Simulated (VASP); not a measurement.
# TiClO (Pmmn) in VASP: single point with PBEsol+U

Aim: the single point of TiClO with PBEsol+U.

Program: VASP 6.6.1. These are calculated values, not measurements. Logs are shortened: lines on timing, memory, paths and dates and some standing lists are left out, and cuts for length are marked.

### Step 1. The cell of the first run

It takes space group Pmmn (No. 59, orthorhombic). The conventional cell has a = 3.380 Å, b = 3.790 Å, c = 8.030 Å, α = 90.00°, β = 90.00°, γ = 90.00°. Ti (site symmetry mm2) has 4 O at 1.97 to 2.17 Å and 2 Cl at 2.41 Å within 2.6 Å. Within 3.2 Å of Cl (site symmetry mm2) lie 2 Ti at 2.41 Å and 1 O at 3.08 Å. O (site symmetry mm2) has 4 Ti at 1.97 to 2.17 Å and 4 O at 2.67 Å within 2.7 Å.

### Step 2. Single point, PBEsol+U, collinear spin

INCAR reads:

```
ALGO     = Normal         # electronic algorithm
EDIFF    = 1E-6           # SCF threshold, eV
ENCUT    = 520            # plane-wave cutoff, eV
GGA      = PS             # functional
ISIF     = 2              # what is computed and relaxed
ISMEAR   = 0              # smearing method
ISPIN    = 2              # spin polarisation
LASPH    = T              # aspherical terms in the spheres
LCHARG   = T              # write CHGCAR
LDAU     = T              # DFT+U
LDAUJ    = 0 0 0        
LDAUL    = 2 -1 -1        # shell
LDAUPRINT= 1            
LDAUTYPE = 2            
LDAUU    = 3 0 0          # U, eV
LELF     = T              # ELF
LMAXMIX  = 4              # l up to which the mixer works
LORBIT   = 11             # projections on sites
LREAL    = F              # projectors in reciprocal space
LVHAR    = T            
LWAVE    = F              # write WAVECAR
MAGMOM   = 1 1 0 0 0 0    # initial moments
NBANDS   = 38             # bands
NELM     = 150            # most SCF steps
NUPDOWN  = 2.0            # fixed moment
PREC     = Accurate       # precision mode
SIGMA    = 0.01           # smearing width, eV
```

KPOINTS reads:

```
k-points
0
Gamma
  8 8 3
```

POSCAR reads:

```
TiClO
1.0
    3.3800000000      0.0000000000      0.0000000000
    0.0000000000      3.7900000000      0.0000000000
    0.0000000000      0.0000000000      8.0300000000
Ti Cl O
2 2 2
Direct
    0.0000000000      0.5000000000      0.1180052221
    0.5000000000      0.0000000000      0.8819947779
    0.5000000000      0.5000000000      0.3316502082
    0.0000000000      0.0000000000      0.6683497918
    0.5000000000      0.5000000000      0.9477143877
    0.0000000000      0.0000000000      0.0522856123
```

Potentials or basis: VASP PAW PBE potentials, release 64 (Ti_sv, Cl, O).

Launch:

```sh
$ cat potpaw_PBE.64/Ti_sv/POTCAR potpaw_PBE.64/Cl/POTCAR potpaw_PBE.64/O/POTCAR > POTCAR
$ mpirun -np 1 vasp_std > vasp.out
```

OUTCAR:

```text
EDIFF = 1E-6
   ENCUT = 520
   GGA = PS
   ISIF = 2
   ISMEAR = 0
   ISPIN = 2
   LASPH = T
   LORBIT = 11
   LREAL = F
   NELM = 150
   NUPDOWN = 2.0
   PREC = Accurate

 ion  position               nearest neighbor table
   1  0.000  0.500  0.118-   6 1.97   6 1.97   5 2.17   5 2.17   3 2.41   3 2.41
   2  0.500  0.000  0.882-   5 1.97   5 1.97   6 2.17   6 2.17   4 2.41   4 2.41
   3  0.500  0.500  0.332-   1 2.41   1 2.41
   4  0.000  0.000  0.668-   2 2.41   2 2.41
   5  0.500  0.500  0.948-   2 1.97   2 1.97   1 2.17   1 2.17
   6  0.000  0.000  0.052-   1 1.97   1 1.97   2 2.17   2 2.17

  LATTYP: Found a simple orthorhombic cell.
 ALAT       =     3.3800000000
 B/A-ratio  =     1.1213017751
 C/A-ratio  =     2.3757396450

  Lattice vectors:

 A1 = (   3.3800000000,   0.0000000000,   0.0000000000)
 A2 = (   0.0000000000,   3.7900000000,   0.0000000000)
 A3 = (   0.0000000000,   0.0000000000,   8.0300000000)

Analysis of symmetry for initial positions (statically):
=====================================================================
 Subroutine PRICEL returns:
 Original cell was already a primitive cell.

 Routine SETGRP: Setting up the symmetry group for a
 simple orthorhombic supercell.

 Subroutine GETGRP returns: Found  8 space group operations
 (whereof  4 operations were pure point group operations)
 out of a pool of  8 trial point group operations.

The static configuration has the point symmetry C_2v.
 The point group associated with its full space group is D_2h.

Analysis of symmetry for dynamics (positions and initial velocities):
=====================================================================
 Subroutine PRICEL returns:
 Original cell was already a primitive cell.

 Routine SETGRP: Setting up the symmetry group for a
 simple orthorhombic supercell.

 Subroutine GETGRP returns: Found  8 space group operations
 (whereof  4 operations were pure point group operations)
 out of a pool of  8 trial point group operations.

The dynamic configuration has the point symmetry C_2v.
 The point group associated with its full space group is D_2h.

Analysis of structural, dynamic, and magnetic symmetry:
=====================================================================
 Subroutine PRICEL returns:
 Original cell was already a primitive cell.

 Routine SETGRP: Setting up the symmetry group for a
 simple orthorhombic supercell.

 Subroutine GETGRP returns: Found  8 space group operations
 (whereof  4 operations were pure point group operations)
 out of a pool of  8 trial point group operations.

The overall configuration has the point symmetry C_2v.
 The point group associated with its full space group is D_2h.

 Subroutine INISYM returns: Found  8 space group operations
 (whereof  4 operations are pure point group operations),
 and found     1 'primitive' translations

----------------------------------------------------------------------------------------

                                     Primitive cell

  volume of cell :     102.8659

  direct lattice vectors                    reciprocal lattice vectors
     3.380000000  0.000000000  0.000000000     0.295857988  0.000000000  0.000000000
[... 160 lines left out ...]
  o =  0.0539  v =  0.0000  0.0000  0.0000  0.0000  0.0000  1.0000  0.0000  0.0000  0.0000  0.0000      0.0000  0.0000  0.0000  0.0000  0.0000  0.0000  0.0000  0.0000  0.0000  0.0000
  o =  0.0615  v =  1.0000  0.0000  0.0000  0.0000  0.0000  0.0000  0.0000  0.0000  0.0000  0.0000      0.0000  0.0000  0.0000  0.0000  0.0000  0.0000  0.0000  0.0000  0.0000  0.0000
  o =  0.0717  v =  0.0000  0.0000  0.0000  0.0000  0.0000  0.0000  1.0000  0.0000  0.0000  0.0000      0.0000  0.0000  0.0000  0.0000  0.0000  0.0000  0.0000  0.0000  0.0000  0.0000
  o =  0.0847  v =  0.0000  1.0000  0.0000  0.0000  0.0000  0.0000  0.0000  0.0000  0.0000  0.0000      0.0000  0.0000  0.0000  0.0000  0.0000  0.0000  0.0000  0.0000  0.0000  0.0000
  o =  0.1311  v =  0.0000  0.0000  0.0000  0.0000  0.0000  0.0000  0.0000  0.0000  1.0000  0.0000      0.0000  0.0000  0.0000  0.0000  0.0000  0.0000  0.0000  0.0000  0.0000  0.0000
  o =  0.1430  v =  0.0000  0.0000  0.0000  1.0000  0.0000  0.0000  0.0000  0.0000  0.0000  0.0000      0.0000  0.0000  0.0000  0.0000  0.0000  0.0000  0.0000  0.0000  0.0000  0.0000
  o =  0.1747  v =  0.0000  0.0000  0.0000  0.0000  0.0000  0.0000  0.0000  0.4293 -0.0000  0.9032      0.0000  0.0000  0.0000  0.0000  0.0000  0.0000  0.0000  0.0000  0.0000  0.0000
  o =  0.2008  v =  0.0000  0.0000 -0.4358  0.0000 -0.9000  0.0000  0.0000  0.0000  0.0000  0.0000      0.0000  0.0000  0.0000  0.0000  0.0000  0.0000  0.0000  0.0000  0.0000  0.0000
  o =  0.8614  v =  0.0000  0.0000 -0.9000  0.0000  0.4358  0.0000  0.0000  0.0000  0.0000  0.0000      0.0000  0.0000  0.0000  0.0000  0.0000  0.0000  0.0000  0.0000  0.0000  0.0000

atom =   2  type =  1  l = 2

 onsite density matrix

spin component  1

  0.0615  0.0000  0.0000  0.0000  0.0000
  0.0000  0.0847  0.0000  0.0000  0.0000
  0.0000  0.0000  0.7359  0.0000 -0.2591
  0.0000  0.0000  0.0000  0.1430  0.0000
  0.0000  0.0000 -0.2591  0.0000  0.3263

spin component  2

  0.0539  0.0000  0.0000  0.0000  0.0000
  0.0000  0.0717  0.0000  0.0000  0.0000
  0.0000  0.0000  0.0572  0.0000  0.0559
  0.0000  0.0000  0.0000  0.1311  0.0000
  0.0000  0.0000  0.0559  0.0000  0.1482

 occupancies and eigenvectors

  o =  0.0306  v =  0.0000  0.0000  0.0000  0.0000  0.0000  0.0000  0.0000  0.9032 -0.0000 -0.4293      0.0000  0.0000  0.0000  0.0000  0.0000  0.0000  0.0000  0.0000  0.0000  0.0000
  o =  0.0539  v =  0.0000  0.0000  0.0000  0.0000  0.0000  1.0000  0.0000  0.0000  0.0000  0.0000      0.0000  0.0000  0.0000  0.0000  0.0000  0.0000  0.0000  0.0000  0.0000  0.0000
  o =  0.0615  v =  1.0000  0.0000  0.0000  0.0000  0.0000  0.0000  0.0000  0.0000  0.0000  0.0000      0.0000  0.0000  0.0000  0.0000  0.0000  0.0000  0.0000  0.0000  0.0000  0.0000
  o =  0.0717  v =  0.0000  0.0000  0.0000  0.0000  0.0000  0.0000  1.0000  0.0000  0.0000  0.0000      0.0000  0.0000  0.0000  0.0000  0.0000  0.0000  0.0000  0.0000  0.0000  0.0000
  o =  0.0847  v =  0.0000  1.0000  0.0000  0.0000  0.0000  0.0000  0.0000  0.0000  0.0000  0.0000      0.0000  0.0000  0.0000  0.0000  0.0000  0.0000  0.0000  0.0000  0.0000  0.0000
  o =  0.1311  v =  0.0000  0.0000  0.0000  0.0000  0.0000  0.0000  0.0000  0.0000  1.0000  0.0000      0.0000  0.0000  0.0000  0.0000  0.0000  0.0000  0.0000  0.0000  0.0000  0.0000
  o =  0.1430  v =  0.0000  0.0000  0.0000  1.0000  0.0000  0.0000  0.0000  0.0000  0.0000  0.0000      0.0000  0.0000  0.0000  0.0000  0.0000  0.0000  0.0000  0.0000  0.0000  0.0000
  o =  0.1747  v =  0.0000  0.0000  0.0000  0.0000  0.0000  0.0000  0.0000  0.4293 -0.0000  0.9032      0.0000  0.0000  0.0000  0.0000  0.0000  0.0000  0.0000  0.0000  0.0000  0.0000
  o =  0.2008  v =  0.0000  0.0000 -0.4358  0.0000 -0.9000  0.0000  0.0000  0.0000  0.0000  0.0000      0.0000  0.0000  0.0000  0.0000  0.0000  0.0000  0.0000  0.0000  0.0000  0.0000
  o =  0.8614  v =  0.0000  0.0000 -0.9000  0.0000  0.4358  0.0000  0.0000  0.0000  0.0000  0.0000      0.0000  0.0000  0.0000  0.0000  0.0000  0.0000  0.0000  0.0000  0.0000  0.0000

 number of electron      50.0000008 magnetization       2.0000002

 Free energy of the ion-electron system (eV)
  ---------------------------------------------------
  ext. energy  EPLUGINS =         0.00000000
  ---------------------------------------------------
  free energy    TOTEN  =       -41.69870660 eV

  energy without entropy =      -41.69870660  energy(sigma->0) =      -41.69870660

 E-fermi :   1.9647     XC(G=0):  -9.7573

 val. band max:        4.3100078082   @ k =   0.3750   0.1250   0.0000
 cond. band min:       5.4109181210   @ k =   0.0000   0.0000   0.0000
 fundamental gap:      1.1009103128
 Fermi energy:         4.4400244460

 spin component 1

 k-point     1 :       0.0000    0.0000    0.0000
  band No.  band energies     occupation
      1     -53.6344      1.00000
      2     -53.5988      1.00000
      3     -30.3001      1.00000
      4     -30.1890      1.00000
      5     -29.9021      1.00000
      6     -29.8788      1.00000
[... 1913 lines left out ...]
     36      11.1392      0.00000
     37      13.0270      0.00000

 [... further k-points ...]

 [bands above 37 left out]

------------------------ aborting loop because EDIFF is reached ----------------------------------------

  FORCE on cell =-STRESS in cart. coord.  units (eV):
  Direction    XX          YY          ZZ          XY          YZ          ZX
  --------------------------------------------------------------------------------------
  -------------------------------------------------------------------------------------
  Total        2.2053690      2.2224342      0.8087063      0.0000000      0.0000000      0.0000000
  in kB       34.3494975     34.6152948     12.5959224      0.0000000      0.0000000      0.0000000
  external PRESSURE =      27.1869049 kB  Pullay stress =       0.0000000 kB

 VOLUME and BASIS-vectors are now :
 -----------------------------------------------------------------------------
  energy-cutoff  :      520.00
  volume of cell :      102.87
      direct lattice vectors                 reciprocal lattice vectors
     3.380000000  0.000000000  0.000000000     0.295857988  0.000000000  0.000000000
     0.000000000  3.790000000  0.000000000     0.000000000  0.263852243  0.000000000
     0.000000000  0.000000000  8.030000000     0.000000000  0.000000000  0.124533001

 POSITION                                       TOTAL-FORCE (eV/Angst)
 -----------------------------------------------------------------------------------
      0.00000      1.89500      0.94758         0.000000      0.000000      0.078402
      1.69000      0.00000      7.08242         0.000000      0.000000     -0.078402
      1.69000      1.89500      2.66315         0.000000      0.000000      0.051012
      0.00000      0.00000      5.36685         0.000000      0.000000     -0.051012
      1.69000      1.89500      7.61015         0.000000      0.000000     -0.010365
      0.00000      0.00000      0.41985         0.000000      0.000000      0.010365
 -----------------------------------------------------------------------------------
    total drift:                                0.000000     -0.000000      0.000000

  FREE ENERGIE OF THE ION-ELECTRON SYSTEM (eV)
  ---------------------------------------------------
  free  energy   TOTEN  =       -41.6987066006 eV

  energy  without entropy=      -41.6987066006  energy(sigma->0) =      -41.69870660

 total charge

# of ion       s       p       d       tot
------------------------------------------
    1        2.176   6.186   1.790  10.152
    2        2.176   6.186   1.790  10.152
    3        1.591   3.535   0.000   5.126
    4        1.591   3.535   0.000   5.126
    5        1.556   3.519   0.000   5.076
    6        1.556   3.519   0.000   5.076
--------------------------------------------------
tot         10.648  26.480   3.580  40.708

 magnetization (x)

# of ion       s       p       d       tot
------------------------------------------
    1        0.008   0.007   0.885   0.900
    2        0.008   0.007   0.885   0.900
    3       -0.000  -0.004   0.000  -0.005
    4       -0.000  -0.004   0.000  -0.005
    5       -0.001  -0.011   0.000  -0.013
    6       -0.001  -0.011   0.000  -0.013
--------------------------------------------------
tot          0.013  -0.018   1.770   1.765
```

Wall time 12 min (1 thread of Intel Xeon 8259CL, shared host); peak memory 0.43 GiB.

What came out:

```
Free energy                                           : -41.6987 eV
Pressure                                              : 2.7 GPa
Largest force                                         : 0.078 eV/Å
Net moment                                            : 2.00 μB per cell
Site moments                                          : Ti +0.90; Cl -0.01; O -0.01 μB
Valence electrons inside the program's atomic spheres : Ti 10.15; Cl 5.13; O 5.08
```

Forces in eV/Å, atoms in the order of the input:
```
Ti   0.000  0.000  0.078
Ti   0.000  0.000 -0.078
Cl   0.000  0.000  0.051
Cl   0.000  0.000 -0.051
O    0.000  0.000 -0.010
O    0.000  0.000  0.010
```

Eigenvalues of the final occupation matrices:
```csv
site,spin,trace,eigenvalues
site 1 d,1,1.35,0.06 0.08 0.14 0.20 0.86
site 1 d,2,0.46,0.03 0.05 0.07 0.13 0.17
site 2 d,1,1.35,0.06 0.08 0.14 0.20 0.86
site 2 d,2,0.46,0.03 0.05 0.07 0.13 0.17
```

Caveat: the PAW data sets were made with another functional, which shifts forces and pressure a little; the total moment is fixed, so each spin has its own Fermi level and the state may be an excited one.
